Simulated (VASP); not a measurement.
# YTl (Pm-3m) in VASP: a series of runs

Runs on YTl. Level: r2SCAN. Tasks: single point.

Everything below comes from runs of VASP 6.6.1. Logs are shortened: lines on timing, memory, paths and dates and some standing lists are left out, and cuts for length are marked.

**1. The cell of the first run**

Symmetry: Pm-3m, No. 221, cubic system. The conventional cell has a = 3.754 Å, b = 3.754 Å, c = 3.754 Å, α = 90.00°, β = 90.00°, γ = 90.00°. Y (site symmetry m-3m) has 8 Tl at 3.25 Å and 6 Y at 3.75 Å within 4.3 Å. Tl (site symmetry m-3m) has 8 Y at 3.25 Å and 6 Tl at 3.75 Å within 4.3 Å.

**2. Single point, r2SCAN**

Input file POSCAR:

```
YTl
1.0
    3.7536887600      0.0000000000      0.0000000000
    0.0000000000      3.7536887600      0.0000000000
    0.0000000000      0.0000000000      3.7536887600
Y Tl
1 1
Direct
    0.5000000000      0.5000000000      0.5000000000
    0.0000000000      0.0000000000      0.0000000000
```

Input file INCAR.step1:

```
SYSTEM = YTl
PREC = Accurate
ENCUT = 520
ISMEAR = -1
SIGMA = 0.1
LREAL = .FALSE.
LASPH = .TRUE.
NELM = 60
NBANDS = 19
GGA = PE
ALGO = Normal
EDIFF = 1E-4
LWAVE = .TRUE.
LCHARG = .FALSE.
```

Input file INCAR.step2:

```
SYSTEM = YTl
PREC = Accurate
ENCUT = 520
EDIFF = 1E-6
ISMEAR = -1
SIGMA = 0.1
LREAL = .FALSE.
LASPH = .TRUE.
NELM = 60
ALGO = Normal
ISIF = 2
LWAVE = .FALSE.
LCHARG = .TRUE.
METAGGA = R2SCAN
LMIXTAU = .TRUE.
LELF = .TRUE.
LVHAR = .TRUE.
NBANDS = 19
ISTART = 1
```

Input file KPOINTS:

```
Automatic mesh
0
G
  9 9 9
  0 0 0
```

Potentials or basis: VASP PAW PBE potentials, release 64 (Y_sv, Tl_d).

Command:

```bash
> cat potpaw_PBE.64/Y_sv/POTCAR potpaw_PBE.64/Tl_d/POTCAR > POTCAR
> cp INCAR.step1 INCAR
> mpirun -np 1 vasp_std > vasp.out
> cp INCAR.step2 INCAR
> mpirun -np 1 vasp_std > vasp.out
```

OUTCAR:

```text
SYSTEM = YTl
   PREC = Accurate
   ENCUT = 520
   EDIFF = 1E-6
   ISMEAR = -1
   LREAL = .FALSE.
   LASPH = .TRUE.
   NELM = 60
   ISIF = 2
   METAGGA = R2SCAN
   ISTART = 1

 ion  position               nearest neighbor table
   1  0.500  0.500  0.500-   2 3.25   2 3.25   2 3.25   2 3.25   2 3.25   2 3.25   2 3.25   2 3.25

   2  0.000  0.000  0.000-   1 3.25   1 3.25   1 3.25   1 3.25   1 3.25   1 3.25   1 3.25   1 3.25

  LATTYP: Found a simple cubic cell.
 ALAT       =     3.7536887600

  Lattice vectors:

 A1 = (   3.7536887600,   0.0000000000,   0.0000000000)
 A2 = (   0.0000000000,   3.7536887600,   0.0000000000)
 A3 = (   0.0000000000,   0.0000000000,   3.7536887600)

Analysis of symmetry for initial positions (statically):
=====================================================================
 Subroutine PRICEL returns:
 Original cell was already a primitive cell.

 Routine SETGRP: Setting up the symmetry group for a
 simple cubic supercell.

 Subroutine GETGRP returns: Found 48 space group operations
[... 9 lines left out ...]

 Routine SETGRP: Setting up the symmetry group for a
 simple cubic supercell.

 Subroutine GETGRP returns: Found 48 space group operations
[... 11 lines left out ...]
                                     Primitive cell

  volume of cell :      52.8901

  direct lattice vectors                    reciprocal lattice vectors
     3.753688760  0.000000000  0.000000000     0.266404613  0.000000000  0.000000000
     0.000000000  3.753688760  0.000000000     0.000000000  0.266404613  0.000000000
     0.000000000  0.000000000  3.753688760     0.000000000  0.000000000  0.266404613

  length of vectors
     3.753688760  3.753688760  3.753688760     0.266404613  0.266404613  0.266404613

  position of ions in fractional coordinates (direct lattice)
     0.500000000  0.500000000  0.500000000
     0.000000000  0.000000000  0.000000000

  ion indices of the primitive-cell ions
   primitive index   ion index
                 1           1
                 2           2

----------------------------------------------------------------------------------------

 KPOINTS: Automatic mesh

Automatic generation of k-mesh.
 Grid dimensions read from file:
 generate k-points for:    9    9    9

 Generating k-lattice:

  Cartesian coordinates                     Fractional coordinates (reciprocal lattice)
[... 48 lines left out ...]
   NGX,Y,Z   is equivalent  to a cutoff of  12.40, 12.40, 12.40 a.u.
   NGXF,Y,Z  is equivalent  to a cutoff of  24.80, 24.80, 24.80 a.u.
 SYSTEM =  YTl
   PREC   = accura    normal or accurate (medium, high low for compatibility)
   ISTART =      1    job   : 0-new  1-cont  2-samecut
   ICHARG =      0    charge: 1-file 2-atom 10-const
   ISPIN  =      1    spin polarized calculation?
   LNONCOLLINEAR =      F non collinear calculations
   LSORBIT =      F    spin-orbit coupling
   LASPH  =      T    aspherical Exc in radial PAW
   ENCUT  =  520.0 eV  38.22 Ry    6.18 a.u.   6.98  6.98  6.98*2*pi/ulx,y,z
   NELM   =     60;   NELMIN=  2; NELMDL=  0     # of ELM steps
   EDIFF  = 0.1E-05   stopping-criterion for ELM
   LREAL  =      F    real-space projection
   EDIFFG = 0.1E-04   stopping-criterion for IOM
   NSW    =      0    number of steps for IOM
   IBRION =     -1    ionic relax: 0-MD 1-quasi-New 2-CG
   NFREE  =      0    steps in history (QN), initial steepest desc. (CG)
   ISIF   =      2    stress and relaxation
   ISYM   =      2    0-nonsym 1-usesym 2-fastsym
   POTIM  = 0.5000    time-step for ionic-motion
   TEBEG  =    0.0;   TEEND  =   0.0 temperature during run
   PSTRESS=    0.0 pullay stress
   NELECT =      24.0000    total number of electrons
   NUPDOWN=      -1.0000    fix difference up-down
   EMIN   =  10.00;   EMAX   =-10.00  energy-range for DOS
   EFERMI =   0.00;   METHOD = LEGACY
   ISMEAR =    -1;   SIGMA  =   0.10  broadening in eV -4-tet -1-fermi 0-gaus
   EFERMI_NEDOS =   21; number of points for ismear=-14 and -15
   IALGO  =     38    algorithm
   IMIX   =      4    mixing-type and parameters
     AMIX     =   0.40;   BMIX     =  1.00
     AMIX_MAG =   1.60;   BMIX_MAG =  1.00
  volume/ion in A,a.u.               =      26.45       178.46
  Fermi-wavevector in a.u.,A,eV,Ry     =   1.258018  2.377310 21.532719  1.582610
  Thomas-Fermi vector in A             =   2.391649
   LORBIT       =      0    0 simple, 1 ext, 2 COOP (PROOUT), +10 PAW based schemes
   METAGGA = R2SCAN    functional components
   LHFCALC =     F    Hartree Fock is set to
   AEXX    =    0.0000 exact exchange contribution
   IVDW    =     0    specifies the selected vdW correction
   LEPSILON=     F    determine dielectric tensor
   LRPA    =     F    only Hartree local field effects (RPA)
 non-spin polarized calculation
  energy-cutoff  :      520.00
  volume of cell :       52.89
 maximum number of plane-waves:      1436
 NGX is ok and might be reduce to    28
   NGX = 13   NGY = 13   NGZ = 13

 number of electron      24.0000011 magnetization

 Free energy of the ion-electron system (eV)
  ---------------------------------------------------
  ext. energy  EPLUGINS =         0.00000000
  ---------------------------------------------------
  free energy    TOTEN  =       -74.43264753 eV

  energy without entropy =      -74.39382605  energy(sigma->0) =      -74.41323679

 E-fermi :   6.1995     XC(G=0): -11.2661

 val. band max:        6.1492499186   @ k =   0.3333   0.1111   0.0000
 cond. band min:       6.2005384053   @ k =   0.3333   0.0000   0.0000
 fundamental gap:      0.0512884868
 Fermi energy:         6.1995139440

 k-point     1 :       0.0000    0.0000    0.0000
  band No.  band energies     occupation
      1     -38.5788      2.00000
      2     -17.8327      2.00000
      3     -17.8327      2.00000
      4     -17.8327      2.00000
      5      -6.0931      2.00000
      6      -6.0931      2.00000
[... 505 lines left out ...]
      6      -5.9303      2.00000
[... 11 lines left out ...]
     18      12.6636      0.00000
     19      13.6113      0.00000

 [... further k-points ...]
[... 5 lines left out ...]
  --------------------------------------------------------------------------------------
  -------------------------------------------------------------------------------------
  Total        0.5129770      0.5129770      0.5129770     -0.0000000     -0.0000000     -0.0000000
  in kB       15.5393790     15.5393790     15.5393790     -0.0000000     -0.0000000     -0.0000000
  external PRESSURE =      15.5393790 kB  Pullay stress =       0.0000000 kB

 VOLUME and BASIS-vectors are now :
 -----------------------------------------------------------------------------
  energy-cutoff  :      520.00
  volume of cell :       52.89
      direct lattice vectors                 reciprocal lattice vectors
     3.753688760  0.000000000  0.000000000     0.266404613  0.000000000  0.000000000
     0.000000000  3.753688760  0.000000000     0.000000000  0.266404613  0.000000000
     0.000000000  0.000000000  3.753688760     0.000000000  0.000000000  0.266404613

 POSITION                                       TOTAL-FORCE (eV/Angst)
 -----------------------------------------------------------------------------------
      1.87684      1.87684      1.87684         0.000000      0.000000      0.000000
      0.00000      0.00000      0.00000         0.000000      0.000000      0.000000
 -----------------------------------------------------------------------------------
    total drift:                               -0.000000      0.000000      0.000000

  FREE ENERGIE OF THE ION-ELECTRON SYSTEM (eV)
  ---------------------------------------------------
  free  energy   TOTEN  =       -74.4326475311 eV

  energy  without entropy=      -74.3938260454  energy(sigma->0) =      -74.41323679
```

Wall time 52 s (1 thread of Intel Xeon 6975P-C (Granite Rapids), shared host); peak memory 0.2 GiB.

Results:

| Property | Result |
| --- | --- |
| Free energy | -74.4326 eV |
| Pressure | 1.6 GPa |
| Band gap on the k mesh | zero (band 12 reaches 6.32 eV, above the bottom of band 13 at 4.13 eV) |

Caveat: the PAW data sets were made with another functional, which shifts forces and pressure a little; spin-orbit coupling is left out, which moves the levels of the heavy elements.

[end of part 1 of 3]
